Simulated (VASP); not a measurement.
## BaMn2Bi2: pressure against volume scale, fitted and tested on a withheld row

System: BaMn2Bi2, 1 Ba, 2 Mn and 2 Bi in the cell, space group I4/mmm. From the study “BaMn2Bi2 with PBEsol: from relaxation to properties”.

Method: PBEsol, spin-polarised from an antiferromagnetic start; plane waves and PAW (Ba_sv, Mn_pv, Bi_d) (VASP 6.6.1). Settings shared by all rows: PAW datasets (Ba_sv, Mn_pv, Bi_d), PAW release PBE 64, 5×5×5 k-mesh, ENCUT 400 eV, ISMEAR 1, SIGMA 0.2 eV, starting moments 0 3.692 -3.692 0 0 μB. Of 5 collinear starts at PBEsol, the lowest ends antiferromagnetic; experiment finds antiferromagnetic order below 387.2 K (arxiv:1310.7317), whose pattern may be longer, canted or incommensurate, which these cells can't show. Band structure (PBEsol): Bands touch the Fermi level on this path without crossing it. Spin-orbit coupling is left out, and with elements this heavy it would split and shift bands near the edges, and it can change the kind of a small gap. Only a few collinear orders were tried, on the cell as listed.

Results; the value marked ? is withheld:

```csv
volume scale,pressure (GPa)
0.94,?
0.96,2.021
0.98,0.961
1,0.026
1.02,-0.856
1.04,-1.636
1.06,-2.343
```

What pressure should the row at volume scale = 0.94 hold? Fit a suitable law to the other rows.

**Law.** The bulk modulus is B = −dP/d ln V, and it changes with volume, so the pressure is fitted as a parabola in u = ln(V/1). In symbols, P = c0 + c1 u + c2 u², with pressure in GPa.

**Fit.** Least squares on 6 rows gives c0 = 0.015677, c1 = -45.5179 and c2 = 86.4991.

```csv
volume scale,u,computed,fit,computed − fit
0.96,-0.040822,2.021,2.0180,0.0030
0.98,-0.020203,0.961,0.9706,-0.0096
1,0,0.026,0.0157,0.0103
1.02,0.019803,-0.856,-0.8518,-0.0042
1.04,0.039221,-1.636,-1.6365,0.0005
1.06,0.058269,-2.343,-2.3429,-0.0001
```

At V = 1, where u = 0, the slope gives B = −dP/d ln V = 45.5 GPa. The fit crosses zero pressure at u = 3.4e-4, V = 1.

Shape and fractional positions are held, so this modulus can lie above that of a cell free to relax.

**Prediction.** At volume scale = 0.94, u = -0.061875, so the law predicts 3.1633 GPa. The computed value is 3.203 GPa, 0.0397 above the prediction (1.3 % of it). The row lies beyond the fitted rows, so this is an extrapolation. The miss is 6.5 times the rms residual of the fit, 0.0061.

Wall times in the study that this comes from, which may hold more runs than are used here (VASP, SCF, PBEsol, spin-polarised, BaMn2Bi2, 5 atoms, k-mesh 5×5×5, cutoff 400 eV): 7 runs, 19 to 32 s each, on 8 MPI ranks of Intel Xeon 6975P-C (Granite Rapids), shared host.

[Lines on the potential files, build, host, timing and source positions are cut from VASP's logs without a mark.]

[Logs are printed without paths, hosts, clocks, repeated set-up lines and the standing remarks that a program may print on its own settings, such as how far it seeks lower states.]

[Hosts, paths, dates, database ids (printed as entryN), source tags and the programs' standing remarks are cut or masked in the printed files.]

[A measured line is paired with the nearest computed mode of its activity, which favours agreement.]

[In band tables of VASP the shares of atoms and orbitals are scaled to a sum of 1 inside the atoms' spheres.]
